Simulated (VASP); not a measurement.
# ZnCu2SnSe4: molecular dynamics, part 3 of 3

Aim: follow ZnCu2SnSe4 in time and read averages from the run. The start is a computed cell from the Materials Project.

VASP 6.6.1; r2SCAN, no spin polarisation; plane waves and PAW (Sn, Se, Zn, Cu).

So far. Step 2 (Relax the host): The run ended after 5 ionic steps, 0.052 eV below its first step, once forces and stress met EDIFFG = -0.02.

## 3. Molecular dynamics (continued)

From OUTCAR (step 3):

```text
 Found      8 irreducible k-points:

   k-points           NKPTS =      8   k-points in BZ     NKDIM =      8   number of bands    NBANDS=    148

   dimension x,y,z NGX =    48 NGY =   32 NGZ =   56
   dimension x,y,z NGXF=    96 NGYF=   64 NGZF=  112

   ENCUT  =  260.0 eV  19.11 Ry    4.37 a.u.  14.92 10.60 18.30*2*pi/ulx,y,z

   NELECT =     248.0000    total number of electrons

 E-fermi :   3.4691

 k-point     1 :       0.0000    0.0000    0.0000
  band No.  band energies     occupation
    ...
    120       2.9338      1.99994
    121       2.9715      1.99987
    122       3.2616      1.96448
    123       3.2690      1.95914
    124       3.3356      1.85925
    125       3.5722      0.23937
    126       3.8900      0.00058
    127       3.9552      0.00017
    128       4.4951      0.00000
    129       5.0626      0.00000
    ...

 k-point     2 :       0.5000   -0.0000    0.0000
  band No.  band energies     occupation
    ...
    120       2.9049      1.99996
    121       2.9399      1.99993
    122       2.9778      1.99985
    123       3.0299      1.99959
    124       3.0467      1.99943
    125       4.2669      0.00000
    126       4.3168      0.00000
    127       4.4349      0.00000
    128       4.4817      0.00000
    129       5.7330      0.00000
    ...

  Total      -14.8721571    -12.0616620    -13.0479485      1.0617509     -0.6697053     -2.8187101
  in kB      -32.3079498    -26.2024915    -28.3450787      2.3065245     -1.4548531     -6.1233044
  external PRESSURE =     -28.9518400 kB  Pullay stress =       0.0000000 kB

  energy-cutoff  :      260.00
  volume of cell :      737.52
      direct lattice vectors                 reciprocal lattice vectors
     0.000000000  0.000000000 11.351605166     0.087725532  0.087725555  0.088093268
     5.699594983 -5.699593471  0.000000000     0.087725555 -0.087725532  0.000000000
     5.699593471  5.699594983-11.351605166     0.087725532  0.087725555  0.000000000

 POSITION                                       TOTAL-FORCE (eV/Angst)
 -----------------------------------------------------------------------------------
     11.17733      0.01388     -5.73131         0.840480     -0.192495      0.323344
      8.37810     -2.83404      0.02117        -0.060636     -0.079169      0.070561
      2.84962     -2.83250      0.03119         0.260886     -0.057916      0.023391
      5.63452     -0.10937      5.59416         0.152443      0.031018      0.164779
      4.26659      1.37191      1.39765        -0.169300      0.412838      0.695025
      1.49350     -1.38902      7.03348         0.100650     -0.072889      0.101020
      7.24487     -1.43247     -4.22781        -0.195001     -0.414508     -0.164331
      4.39304     -4.35712      1.39742        -0.170296     -0.432185      0.322868
      9.87940      1.43583     -4.06718        -0.091711      0.485510     -0.133118
      6.88920     -1.38122      1.54452         0.696489      0.501925     -0.320851
      1.42213     -1.36823      1.55451        -0.347785      0.062745     -0.071193
      4.37155      1.50651     -4.26165        -0.184300      0.071873      0.493151
      7.05797     -4.32561     -1.62540         0.159781     -0.004308      0.180090
      9.79353     -1.53590     -7.21537         0.761296     -0.308440     -0.252689
      4.07651     -1.48677      4.08399         0.102178      0.093377      0.307855
      7.00179      1.46419     -1.41258         0.345445     -0.287772     -0.573507
      1.51495      1.44535      4.36487        -0.352313      0.258256     -0.479596
      4.40547      4.21144     -1.31770        -0.176272      0.470560     -0.364367
      4.50151     -1.42628     -1.37375        -0.636879      0.170147     -0.602332
      7.22178      1.37191     -7.07797         0.400229      0.176341     -0.234040
      5.66107     -2.91598      2.95360         0.236328     -0.380082     -0.179273
      8.56716     -0.16054     -2.68090        -0.047053      0.529346      0.358563
      3.03708     -0.02069     -2.82522        -0.171402     -0.041522     -0.054311
      5.80499      2.67590      2.87173        -0.426509      0.519603     -0.312183
      0.20843      0.01653     -0.04660        -0.214878     -0.049698      0.067929
      2.98476      2.90870     -5.62303        -0.370564     -0.288958      0.194465
      3.01874     -2.85374      5.66992        -0.325781     -0.162754      0.261990
      5.56761      0.18015     -0.05163         0.469633     -0.293277      0.048250
      2.81421      0.14917      2.75971        -0.148428     -0.110747      0.277026
      5.78909      3.07507     -2.90416        -0.049475     -0.313552      0.032855
      5.69209     -2.65614     -2.99426         0.083442     -0.521718      0.092298
      8.64960     -0.02612     -8.51632        -0.373866      0.184460     -0.447505
 -----------------------------------------------------------------------------------
    total drift:                                0.096834     -0.043994     -0.173838

  FREE ENERGIE OF THE ION-ELECTRON SYSTEM (eV)
  ---------------------------------------------------
  free  energy   TOTEN  =      -463.6181348882 eV

  energy  without entropy=     -463.6065275350  energy(sigma->0) =     -463.61233121

[... 7 further parts left out ...]
```

Rows from the run:

```csv
time (fs),T (K),potential (meV/atom),conserved (meV/atom)
2.0,600,0.0,0.00
22.0,438,20.3,0.00
42.0,244,44.4,-0.04
62.0,288,39.0,0.04
82.0,334,33.2,-0.01
102.0,226,46.6,-0.14
122.0,120,59.8,-0.30
142.0,169,53.4,-0.47
160.0,234,45.3,-0.56
180.0,247,43.5,-0.58
200.0,281,39.3,-0.59
220.0,342,31.6,-0.61
240.0,367,28.7,-0.45
260.0,346,31.5,-0.27
280.0,347,31.4,-0.28
300.0,346,31.3,-0.41
```

Mean square displacement at the end: Sn 0.027 Å², Se 0.022 Å², Zn 0.037 Å², Cu 0.040 Å².

Positions (Å) and forces (eV/Å) at 300.0 fs:

```xyz
32
Lattice="0.000 0.000 11.352 5.700 -5.700 0.000 5.700 5.700 -11.352" Properties=species:S:1:pos:R:3:forces:R:3 pbc="T T T"
Sn   11.177    0.014   -5.731    0.840   -0.192    0.323
Sn    8.378   -2.834    0.021   -0.061   -0.079    0.071
Sn    2.850   -2.833    0.031    0.261   -0.058    0.023
Sn    5.635   -0.109    5.594    0.152    0.031    0.165
Se    4.267    1.372    1.398   -0.169    0.413    0.695
Se    1.494   -1.389    7.033    0.101   -0.073    0.101
Se    7.245   -1.432   -4.228   -0.195   -0.415   -0.164
Se    4.393   -4.357    1.397   -0.170   -0.432    0.323
Se    9.879    1.436   -4.067   -0.092    0.486   -0.133
Se    6.889   -1.381    1.545    0.696    0.502   -0.321
Se    1.422   -1.368    1.555   -0.348    0.063   -0.071
Se    4.372    1.507   -4.262   -0.184    0.072    0.493
Se    7.058   -4.326   -1.625    0.160   -0.004    0.180
Se    9.794   -1.536   -7.215    0.761   -0.308   -0.253
Se    4.077   -1.487    4.084    0.102    0.093    0.308
Se    7.002    1.464   -1.413    0.345   -0.288   -0.574
Se    1.515    1.445    4.365   -0.352    0.258   -0.480
Se    4.405    4.211   -1.318   -0.176    0.471   -0.364
Se    4.502   -1.426   -1.374   -0.637    0.170   -0.602
Se    7.222    1.372   -7.078    0.400    0.176   -0.234
Zn    5.661   -2.916    2.954    0.236   -0.380   -0.179
Zn    8.567   -0.161   -2.681   -0.047    0.529    0.359
Zn    3.037   -0.021   -2.825   -0.171   -0.042   -0.054
Zn    5.805    2.676    2.872   -0.427    0.520   -0.312
Cu    0.208    0.017   -0.047   -0.215   -0.050    0.068
Cu    2.985    2.909   -5.623   -0.371   -0.289    0.194
Cu    3.019   -2.854    5.670   -0.326   -0.163    0.262
Cu    5.568    0.180   -0.052    0.470   -0.293    0.048
Cu    2.814    0.149    2.760   -0.148   -0.111    0.277
Cu    5.789    3.075   -2.904   -0.049   -0.314    0.033
Cu    5.692   -2.656   -2.994    0.083   -0.522    0.092
Cu    8.650   -0.026   -8.516   -0.374    0.184   -0.448
```

Numbers from this step:

| Item | Value |
| --- | --- |
| electronic cycles | 611 |
| electrons | 248 |
| mean temperature over the second half | 312.4 K |
| mean potential energy over the second half | -14.48 eV/atom |
| drift of conserved energy | 2.443 meV/atom/ps |

The pair distribution g(r) has structure finer than the step of the table below, so its rows give means over 0.25 Å, whole bins alone (the curve runs from 0.0429 to 5.96 Å). Peaks (Å: height): Se-Se 3.986: 6.15, 5.786: 1.52; Se-Cu 2.443: 10.6, 4.671: 4.15; Se-Sn 2.614: 14.0, 4.671: 5.29; Cu-Cu 4.071: 4.01, 5.700: 1.99; Cu-Sn 4.071: 9.99, 5.700: 1.61.

Second half of the stage. The pair distribution g(r) by r; means over each step:

```csv
r (Å),Se-Se,Se-Cu,Se-Sn,Cu-Cu,Cu-Sn,Sn-Sn
2.00,0,0,0,0,0,0
2.25,0,3.30,0.0489,0,0,0
2.50,0,6.45,5.92,0,0,0
2.75,0,0.247,2.80,0,0,0
3.00,0,0,0,0,0,0
3.25,0,0,0,0,0,0
3.50,0.0811,0,0,0,0.228,0
3.75,2.47,0,0,1.61,2.70,0
4.00,5.25,0.0290,0,3.69,7.58,0
4.25,2.75,0.291,0.392,1.73,3.59,0
4.50,0.339,1.91,2.91,0.218,0.380,0
4.75,0,3.61,3.91,0,0,0
5.00,0,1.75,0.787,0.0456,0,0
5.25,0.104,0.230,0.0836,0.196,0.00882,0.607
5.50,0.900,0.00770,0,1.19,0.618,2.23
5.75,1.33,0.180,0.0458,1.38,1.06,3.02
```

Beyond half the shortest lattice vector, 4.0 Å, g(r) counts periodic images.

From every step, with the plain mean of all displacements taken off; figures from the saved frames alone differ a little. Table of mean square displacement by time:

| time (fs) | Sn (Å²) | Se (Å²) | Zn (Å²) | Cu (Å²) |
| --- | --- | --- | --- | --- |
| 10 | 0.0018 | 0.0016 | 0.0024 | 0.0021 |
| 20 | 0.0064 | 0.0058 | 0.0089 | 0.008 |
| 30 | 0.0126 | 0.0113 | 0.0171 | 0.0168 |
| 40 | 0.0188 | 0.0167 | 0.025 | 0.0274 |
| 50 | 0.0239 | 0.0212 | 0.0324 | 0.0388 |
| 60 | 0.0275 | 0.0249 | 0.0404 | 0.0503 |
| 70 | 0.0301 | 0.0285 | 0.0498 | 0.062 |
| 80 | 0.0322 | 0.0325 | 0.0611 | 0.0739 |
| 90 | 0.0343 | 0.0373 | 0.0735 | 0.0858 |
| 100 | 0.0366 | 0.0424 | 0.0854 | 0.0966 |
| 110 | 0.039 | 0.0471 | 0.0951 | 0.105 |
| 120 | 0.0412 | 0.0505 | 0.101 | 0.111 |
| 130 | 0.0432 | 0.0522 | 0.102 | 0.114 |
| 140 | 0.0453 | 0.0521 | 0.0985 | 0.114 |
| 150 | 0.0478 | 0.0508 | 0.0909 | 0.112 |
| 160 | 0.0504 | 0.0486 | 0.0809 | 0.108 |
| 170 | 0.0525 | 0.046 | 0.0701 | 0.103 |
| 180 | 0.0531 | 0.0432 | 0.06 | 0.0959 |
| 190 | 0.0517 | 0.0402 | 0.0513 | 0.088 |
| 200 | 0.0484 | 0.0373 | 0.0442 | 0.0788 |
| 210 | 0.0441 | 0.0345 | 0.0387 | 0.0689 |
| 220 | 0.0397 | 0.0319 | 0.0348 | 0.0591 |
| 230 | 0.0362 | 0.0296 | 0.0326 | 0.0502 |
| 240 | 0.0339 | 0.0275 | 0.0319 | 0.0429 |
| 250 | 0.0327 | 0.0258 | 0.0323 | 0.0377 |
| 260 | 0.032 | 0.0243 | 0.0331 | 0.0346 |
| 270 | 0.0313 | 0.0231 | 0.034 | 0.0334 |
| 280 | 0.0304 | 0.0224 | 0.035 | 0.0338 |
| 290 | 0.0297 | 0.0222 | 0.0357 | 0.0355 |

## 4. Outcome

* stage 1 (nve, from 600 K): mean temperature over the second half 312 K

In words: Over the second half of the last stage the temperature averages 312 K (no thermostat; its first frame stands at 600 K). The stage lasts 298 fs, and over its second half the mean square displacements average 0.041 Å² for Sn, 0.033 Å² for Se, 0.046 Å² for Zn and 0.064 Å² for Cu. In the last stage all atoms vibrate about fixed places. The run is short and the cell small, so averages carry sampling noise and a crystal can overheat past its melting point. Pair distances beyond half the cell's width count periodic images.

Wall times of the underlying runs (VASP, r2SCAN, ZnCu2SnSe4), all on 4 MPI ranks of Intel Xeon 6975P-C (Granite Rapids), shared host:

| run | atoms | k-mesh | cutoff | wall time |
| --- | --- | --- | --- | --- |
| cell relaxation | 8 | 5×5×5 | 390 eV | 5.8 min |
| dynamics of 150 steps | 32 | 2×2×2 | 260 eV | 1.7 h |

[Lines on the potential files, build, host, timing and source positions are cut from VASP's logs without a mark.]

[Logs are printed without paths, hosts, clocks, repeated set-up lines and the standing remarks that a program may print on its own settings, such as how far it seeks lower states.]

[Hosts, paths, dates, database ids (printed as entryN), source tags and the programs' standing remarks are cut or masked in the printed files.]

[Runs that stopped without an error message from VASP are left out.]
